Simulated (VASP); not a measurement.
# CrPbO3 (Pm-3m) in VASP: single point with r2SCAN+U

Aim: the single point of CrPbO3 with r2SCAN+U.

All numbers are computed with VASP 6.6.1; they aren't measurements. Logs are shortened: lines on timing, memory, paths and dates and some standing lists are left out, and cuts for length are marked.

**1. The cell of the first run**

The structure is cubic, space group Pm-3m (No. 221). Conventional cell: a = 3.861 Å, b = 3.861 Å, c = 3.861 Å, α = 90.00°, β = 90.00°, γ = 90.00°. Cr (site symmetry m-3m) has 6 O at 1.93 Å within 2.6 Å. Pb (site symmetry m-3m) has 12 O at 2.73 Å and 8 Cr at 3.34 Å within 3.6 Å. O (site symmetry 4/mmm) has 2 Cr at 1.93 Å within 2.6 Å.

**2. Single point, r2SCAN+U, collinear spin, ferromagnetic start**

POSCAR reads:

```
CrPbO3
1.0
    3.8608729701      0.0000000000      0.0000000000
    0.0000000000      3.8608729701      0.0000000000
    0.0000000000      0.0000000000      3.8608729701
Cr Pb O
1 1 3
Direct
    0.0000000000      0.0000000000      0.0000000000
    0.5000000000      0.5000000000      0.5000000000
    0.0000000000      0.0000000000      0.5000000000
    0.0000000000      0.5000000000      0.0000000000
    0.5000000000      0.0000000000      0.0000000000
```

INCAR.step1 reads:

```
ALGO = Normal
EDIFF = 1E-4
ENCUT = 520
GGA = PE
ISMEAR = -1
ISPIN = 2
LASPH = True
LCHARG = False
LDAU = True
LDAUJ = 0 0 0
LDAUL = 2 -1 -1
LDAUTYPE = 2
LDAUU = 1.9 0 0
LMAXMIX = 4
LREAL = False
LWAVE = True
MAGMOM = 3 0 0 0 0
NBANDS = 34
NELM = 150
PREC = Accurate
SIGMA = 0.1
```

INCAR.step2 reads:

```
ALGO = Normal
EDIFF = 1E-6
ENCUT = 520
ISIF = 2
ISMEAR = -1
ISPIN = 2
ISTART = 1
LASPH = True
LCHARG = True
LDAU = True
LDAUJ = 0 0 0
LDAUL = 2 -1 -1
LDAUPRINT = 1
LDAUTYPE = 2
LDAUU = 1.9 0 0
LELF = True
LMAXMIX = 4
LMIXTAU = True
LORBIT = 11
LREAL = False
LVHAR = True
LWAVE = False
MAGMOM = 3 0 0 0 0
METAGGA = R2SCAN
NBANDS = 34
NELM = 150
PREC = Accurate
SIGMA = 0.1
```

KPOINTS reads:

```
k-points
0
Gamma
  8 8 8
```

Potentials or basis: VASP PAW PBE potentials, release 64 (Cr_pv, Pb_d, O).

Started as:

```bash
$ cat potpaw_PBE.64/Cr_pv/POTCAR potpaw_PBE.64/Pb_d/POTCAR potpaw_PBE.64/O/POTCAR > POTCAR
$ cp INCAR.step1 INCAR
$ mpirun -np 1 vasp_std > vasp.out
$ cp INCAR.step2 INCAR
$ mpirun -np 1 vasp_std > vasp.out
```

OUTCAR:

```text
EDIFF = 1E-6
   ENCUT = 520
   ISIF = 2
   ISMEAR = -1
   ISPIN = 2
   ISTART = 1
   LASPH = True
   LORBIT = 11
   LREAL = False
   METAGGA = R2SCAN
   NELM = 150
   PREC = Accurate

 ion  position               nearest neighbor table
   1  0.000  0.000  0.000-   3 1.93   4 1.93   5 1.93   3 1.93   4 1.93   5 1.93   2 3.34   2 3.34
                             2 3.34   2 3.34   2 3.34   2 3.34   2 3.34   2 3.34
   2  0.500  0.500  0.500-   3 2.73   4 2.73   5 2.73   4 2.73   5 2.73   3 2.73   5 2.73   5 2.73
                             3 2.73   4 2.73   4 2.73   3 2.73   1 3.34   1 3.34   1 3.34   1 3.34
   3  0.000  0.000  0.500-   1 1.93   1 1.93   2 2.73   2 2.73   2 2.73   2 2.73
   4  0.000  0.500  0.000-   1 1.93   1 1.93   2 2.73   2 2.73   2 2.73   2 2.73
   5  0.500  0.000  0.000-   1 1.93   1 1.93   2 2.73   2 2.73   2 2.73   2 2.73

  LATTYP: Found a simple cubic cell.
 ALAT       =     3.8608729701

  Lattice vectors:

 A1 = (   3.8608729701,   0.0000000000,   0.0000000000)
 A2 = (   0.0000000000,   3.8608729701,   0.0000000000)
 A3 = (   0.0000000000,   0.0000000000,   3.8608729701)

Analysis of symmetry for initial positions (statically):
=====================================================================
 Subroutine PRICEL returns:
 Original cell was already a primitive cell.

 Routine SETGRP: Setting up the symmetry group for a
 simple cubic supercell.

 Subroutine GETGRP returns: Found 48 space group operations
 (whereof 48 operations were pure point group operations)
 out of a pool of 48 trial point group operations.

The static configuration has the point symmetry O_h .

Analysis of symmetry for dynamics (positions and initial velocities):
=====================================================================
 Subroutine PRICEL returns:
 Original cell was already a primitive cell.

 Routine SETGRP: Setting up the symmetry group for a
 simple cubic supercell.

 Subroutine GETGRP returns: Found 48 space group operations
 (whereof 48 operations were pure point group operations)
 out of a pool of 48 trial point group operations.

The dynamic configuration has the point symmetry O_h .

Analysis of structural, dynamic, and magnetic symmetry:
=====================================================================
 Subroutine PRICEL returns:
 Original cell was already a primitive cell.

 Routine SETGRP: Setting up the symmetry group for a
 simple cubic supercell.

 Subroutine GETGRP returns: Found 48 space group operations
 (whereof 48 operations were pure point group operations)
 out of a pool of 48 trial point group operations.

The overall configuration has the point symmetry O_h .

 Subroutine INISYM returns: Found 48 space group operations
 (whereof 48 operations are pure point group operations),
 and found     1 'primitive' translations

----------------------------------------------------------------------------------------

                                     Primitive cell

  volume of cell :      57.5515

  direct lattice vectors                    reciprocal lattice vectors
     3.860872970  0.000000000  0.000000000     0.259008781  0.000000000  0.000000000
     0.000000000  3.860872970  0.000000000     0.000000000  0.259008781  0.000000000
     0.000000000  0.000000000  3.860872970     0.000000000  0.000000000  0.259008781

  length of vectors
     3.860872970  3.860872970  3.860872970     0.259008781  0.259008781  0.259008781

  position of ions in fractional coordinates (direct lattice)
     0.000000000  0.000000000  0.000000000
     0.500000000  0.500000000  0.500000000
     0.000000000  0.000000000  0.500000000
     0.000000000  0.500000000  0.000000000
     0.500000000  0.000000000  0.000000000

  ion indices of the primitive-cell ions
   primitive index   ion index
                 1           1
                 2           2
                 3           3
                 4           4
                 5           5

----------------------------------------------------------------------------------------

 KPOINTS: k-points

Automatic generation of k-mesh.
 Grid dimensions read from file:
 generate k-points for:    8    8    8

 Generating k-lattice:

  Cartesian coordinates                     Fractional coordinates (reciprocal lattice)
     0.032376098  0.000000000  0.000000000     0.125000000  0.000000000  0.000000000
     0.000000000  0.032376098  0.000000000     0.000000000  0.125000000  0.000000000
     0.000000000  0.000000000  0.032376098     0.000000000  0.000000000  0.125000000

  Length of vectors
     0.032376098  0.032376098  0.032376098

[... 40 lines left out ...]
   ions per type =               1   1   3
   NGX,Y,Z   is equivalent  to a cutoff of  12.92, 12.92, 12.92 a.u.
   NGXF,Y,Z  is equivalent  to a cutoff of  25.84, 25.84, 25.84 a.u.
 SYSTEM =  unknown system
   PREC   = accura    normal or accurate (medium, high low for compatibility)
   ISTART =      1    job   : 0-new  1-cont  2-samecut
   ICHARG =      0    charge: 1-file 2-atom 10-const
   ISPIN  =      2    spin polarized calculation?
   LNONCOLLINEAR =      F non collinear calculations
   LSORBIT =      F    spin-orbit coupling
   LASPH  =      T    aspherical Exc in radial PAW
   ENCUT  =  520.0 eV  38.22 Ry    6.18 a.u.   7.18  7.18  7.18*2*pi/ulx,y,z
   NELM   =    150;   NELMIN=  2; NELMDL=  0     # of ELM steps
   EDIFF  = 0.1E-05   stopping-criterion for ELM
   LREAL  =      F    real-space projection
   EDIFFG = 0.1E-04   stopping-criterion for IOM
   NSW    =      0    number of steps for IOM
   IBRION =     -1    ionic relax: 0-MD 1-quasi-New 2-CG
   NFREE  =      0    steps in history (QN), initial steepest desc. (CG)
   ISIF   =      2    stress and relaxation
   ISYM   =      2    0-nonsym 1-usesym 2-fastsym
   POTIM  = 0.5000    time-step for ionic-motion
   TEBEG  =    0.0;   TEEND  =   0.0 temperature during run
   PSTRESS=    0.0 pullay stress
   NELECT =      44.0000    total number of electrons
   NUPDOWN=      -1.0000    fix difference up-down
   EMIN   =  10.00;   EMAX   =-10.00  energy-range for DOS
   EFERMI =   0.00;   METHOD = LEGACY
   ISMEAR =    -1;   SIGMA  =   0.10  broadening in eV -4-tet -1-fermi 0-gaus
   EFERMI_NEDOS =   21; number of points for ismear=-14 and -15
   IALGO  =     38    algorithm
   IMIX   =      4    mixing-type and parameters
     AMIX     =   0.40;   BMIX     =  1.00
     AMIX_MAG =   1.60;   BMIX_MAG =  1.00
  volume/ion in A,a.u.               =      11.51        77.68
  Fermi-wavevector in a.u.,A,eV,Ry     =   1.496949  2.828823 30.488683  2.240855
  Thomas-Fermi vector in A             =   2.608899
   LORBIT       =     11    0 simple, 1 ext, 2 COOP (PROOUT), +10 PAW based schemes
 LDA+U is selected, type is set to LDAUTYPE =  2
   angular momentum for each species LDAUL =     2   -1   -1
   U (eV)           for each species LDAUU =   1.9  0.0  0.0
   J (eV)           for each species LDAUJ =   0.0  0.0  0.0
   METAGGA = R2SCAN    functional components
   LHFCALC =     F    Hartree Fock is set to
   AEXX    =    0.0000 exact exchange contribution
   IVDW    =     0    specifies the selected vdW correction
   LEPSILON=     F    determine dielectric tensor
   LRPA    =     F    only Hartree local field effects (RPA)
 spin polarized calculation
  energy-cutoff  :      520.00
  volume of cell :       57.55
 maximum number of plane-waves:      1596
 NGX is ok and might be reduce to    30
   NGX = 15   NGY = 15   NGZ = 15

atom =   1  type =  1  l = 2

 onsite density matrix

spin component  1

  0.8302 -0.0000 -0.0000 -0.0000 -0.0000
 -0.0000  0.8302 -0.0000 -0.0000 -0.0000
 -0.0000 -0.0000  0.3396 -0.0000  0.0000
 -0.0000 -0.0000 -0.0000  0.8302  0.0000
 -0.0000 -0.0000  0.0000  0.0000  0.3396

spin component  2

  0.0861  0.0000  0.0000  0.0000  0.0000
  0.0000  0.0861  0.0000  0.0000 -0.0000
  0.0000  0.0000  0.2767  0.0000  0.0000
  0.0000  0.0000  0.0000  0.0861 -0.0000
  0.0000 -0.0000  0.0000 -0.0000  0.2767

 occupancies and eigenvectors

  o =  0.0861  v =  0.0000  0.0000  0.0000  0.0000  0.0000  0.0011 -0.9998 -0.0000  0.0197  0.0000      0.0000  0.0000  0.0000  0.0000  0.0000  0.0000  0.0000  0.0000  0.0000  0.0000
  o =  0.0861  v =  0.0000  0.0000  0.0000  0.0000  0.0000  0.0228 -0.0197 -0.0000 -0.9995 -0.0000      0.0000  0.0000  0.0000  0.0000  0.0000  0.0000  0.0000  0.0000  0.0000  0.0000
  o =  0.0861  v =  0.0000  0.0000  0.0000  0.0000  0.0000  0.9997  0.0016 -0.0000  0.0228 -0.0000      0.0000  0.0000  0.0000  0.0000  0.0000  0.0000  0.0000  0.0000  0.0000  0.0000
  o =  0.2767  v =  0.0000  0.0000  0.0000  0.0000  0.0000 -0.0000  0.0000  0.0211  0.0000 -0.9998      0.0000  0.0000  0.0000  0.0000  0.0000  0.0000  0.0000  0.0000  0.0000  0.0000
  o =  0.2767  v =  0.0000  0.0000  0.0000  0.0000  0.0000  0.0000 -0.0000  0.9998 -0.0000  0.0211      0.0000  0.0000  0.0000  0.0000  0.0000  0.0000  0.0000  0.0000  0.0000  0.0000
  o =  0.3396  v =  0.0000  0.0000 -0.0078  0.0000  1.0000  0.0000  0.0000  0.0000  0.0000  0.0000      0.0000  0.0000  0.0000  0.0000  0.0000  0.0000  0.0000  0.0000  0.0000  0.0000
  o =  0.3396  v =  0.0000  0.0000  1.0000 -0.0000  0.0078  0.0000  0.0000  0.0000  0.0000  0.0000      0.0000  0.0000  0.0000  0.0000  0.0000  0.0000  0.0000  0.0000  0.0000  0.0000
  o =  0.8302  v =  0.0000 -0.9418  0.0000 -0.3363 -0.0000  0.0000  0.0000  0.0000  0.0000  0.0000      0.0000  0.0000  0.0000  0.0000  0.0000  0.0000  0.0000  0.0000  0.0000  0.0000
  o =  0.8302  v =  0.0000 -0.3363 -0.0000  0.9418 -0.0000  0.0000  0.0000  0.0000  0.0000  0.0000      0.0000  0.0000  0.0000  0.0000  0.0000  0.0000  0.0000  0.0000  0.0000  0.0000
  o =  0.8302  v =  1.0000  0.0000  0.0000  0.0000  0.0000  0.0000  0.0000  0.0000  0.0000  0.0000      0.0000  0.0000  0.0000  0.0000  0.0000  0.0000  0.0000  0.0000  0.0000  0.0000

 number of electron      44.0000017 magnetization       2.0079775

 Free energy of the ion-electron system (eV)
  ---------------------------------------------------
  ext. energy  EPLUGINS =         0.00000000
  ---------------------------------------------------
  free energy    TOTEN  =       -96.51652836 eV

  energy without entropy =      -96.44876260  energy(sigma->0) =      -96.48264548

 E-fermi :   6.5582     XC(G=0): -12.6408

 val. band max:        6.5471141265   @ k =   0.3750   0.3750   0.0000
 cond. band min:       6.5596724966   @ k =   0.5000   0.3750   0.0000
 fundamental gap:      0.0125583701
 Fermi energy:         6.5581621837

 spin component 1

 k-point     1 :       0.0000    0.0000    0.0000
  band No.  band energies     occupation
      1     -39.6271      1.00000
      2     -39.6267      1.00000
      3     -39.6267      1.00000
      4     -13.0715      1.00000
      5     -11.5549      1.00000
      6     -11.5549      1.00000
[... 1769 lines left out ...]
     33      21.4339      0.00000
     34      22.4671      0.00000

 [... further k-points ...]
[... 5 lines left out ...]
  --------------------------------------------------------------------------------------
  -------------------------------------------------------------------------------------
  Total        0.4258077      0.4258077      0.4258077      0.0000000     -0.0000000      0.0000000
  in kB       11.8540730     11.8540730     11.8540730      0.0000000     -0.0000000      0.0000000
  external PRESSURE =      11.8540730 kB  Pullay stress =       0.0000000 kB

 VOLUME and BASIS-vectors are now :
 -----------------------------------------------------------------------------
  energy-cutoff  :      520.00
  volume of cell :       57.55
      direct lattice vectors                 reciprocal lattice vectors
     3.860872970  0.000000000  0.000000000     0.259008781  0.000000000  0.000000000
     0.000000000  3.860872970  0.000000000     0.000000000  0.259008781  0.000000000
     0.000000000  0.000000000  3.860872970     0.000000000  0.000000000  0.259008781

 POSITION                                       TOTAL-FORCE (eV/Angst)
 -----------------------------------------------------------------------------------
      0.00000      0.00000      0.00000         0.000000      0.000000      0.000000
      1.93044      1.93044      1.93044         0.000000      0.000000      0.000000
      0.00000      0.00000      1.93044         0.000000      0.000000      0.000000
      0.00000      1.93044      0.00000         0.000000      0.000000      0.000000
      1.93044      0.00000      0.00000         0.000000      0.000000      0.000000
 -----------------------------------------------------------------------------------
    total drift:                                0.000000     -0.000000      0.000000

  FREE ENERGIE OF THE ION-ELECTRON SYSTEM (eV)
  ---------------------------------------------------
  free  energy   TOTEN  =       -96.5165283580 eV

  energy  without entropy=      -96.4487626023  energy(sigma->0) =      -96.48264548

 total charge

# of ion       s       p       d       tot
------------------------------------------
    1        0.514   6.414   3.946  10.873
    2        1.489   0.356   9.867  11.712
    3        1.576   3.467   0.000   5.042
    4        1.576   3.467   0.000   5.042
    5        1.576   3.467   0.000   5.042
--------------------------------------------------
tot          6.731  17.170  13.812  37.713

 magnetization (x)

# of ion       s       p       d       tot
------------------------------------------
    1        0.055   0.019   2.355   2.429
    2       -0.069   0.016  -0.002  -0.055
    3       -0.003  -0.120   0.000  -0.122
    4       -0.003  -0.120   0.000  -0.122
    5       -0.003  -0.120   0.000  -0.122
--------------------------------------------------
tot         -0.023  -0.324   2.353   2.007
```

Run time: 4.5 min. Hardware: 1 thread of Intel Xeon Platinum 8488C (Sapphire Rapids), shared host; peak memory 0.27 GiB.

Results:

- Free energy: -96.5165 eV
- Pressure: 1.2 GPa
- Band gap on the k mesh: zero (filled and empty bands overlap)
- Net moment: 2.01 μB per cell
- Site moments: Cr +2.43; Pb -0.06; O -0.12 μB
- Valence electrons inside the program's atomic spheres: Cr 10.87; Pb 11.71; O 5.04

Eigenvalues of the final occupation matrices:
| site | spin | trace | eigenvalues |
| --- | --- | --- | --- |
| site 1 d | 1 | 3.17 | 0.34 0.34 0.83 0.83 0.83 |
| site 1 d | 2 | 0.81 | 0.09 0.09 0.09 0.28 0.28 |

Caveat: the PAW data sets were made with another functional, which shifts forces and pressure a little; spin-orbit coupling is left out, which moves the levels of the heavy elements; a cell with one magnetic atom can't hold antiferromagnetic order, which such compounds often take.
